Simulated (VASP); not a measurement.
A run of VASP 6.6.1 is set up as follows.

File INCAR:

```
SYSTEM = Y4As5
PREC = Accurate
ENCUT = 520
EDIFF = 1E-7
ISMEAR = -1
SIGMA = 0.05
LREAL = .False.
LASPH = .True.
NELM = 60
ALGO = Normal
ISIF = 2
LWAVE = .False.
LCHARG = .False.
LDIPOL = .True.
IDIPOL = 3
DIPOL = 0.5 0.5 0.500
GGA = PE
NBANDS = 44
```

KPOINTS

```
Automatic mesh
0
Gamma
  8 8 1
  0 0 0
```

File POSCAR:

```
Y4As5
1.0
    4.0913198359      0.0000000000      0.0000000000
   -2.0456599180      3.5431869129      0.0000000000
    0.0000000000      0.0000000000     28.3621946301
As Y
5 4
Direct
    0.3333333333      0.6666666667      0.2644365183
    0.0000000000      0.0000000000      0.3822182592
    0.6666666667      0.3333333333      0.5000000000
    0.3333333333      0.6666666667      0.6177817408
    0.0000000000      0.0000000000      0.7355634817
    0.6666666667      0.3333333333      0.3233273887
    0.3333333333      0.6666666667      0.4411091296
    0.0000000000      0.0000000000      0.5588908704
    0.6666666667      0.3333333333      0.6766726113
```

Potentials or basis: VASP PAW PBE potentials, release 64 (As, Y_sv).

Launch:

```console
$ cat potpaw_PBE.64/As/POTCAR potpaw_PBE.64/Y_sv/POTCAR > POTCAR
$ mpirun -np 1 vasp_std > vasp.out
```

(1) Estimate the band gap on the k mesh.

(2) Predict the largest force.

## Answers

(1) none (metal or under the smearing width).

(2) 0.213 eV/Å.

The PBE single point behind this (9 atoms in its input) needed 6.9 min (wall time) on one MPI rank of AMD EPYC 7R13 (Zen 3). The host was shared, so the time is rough.
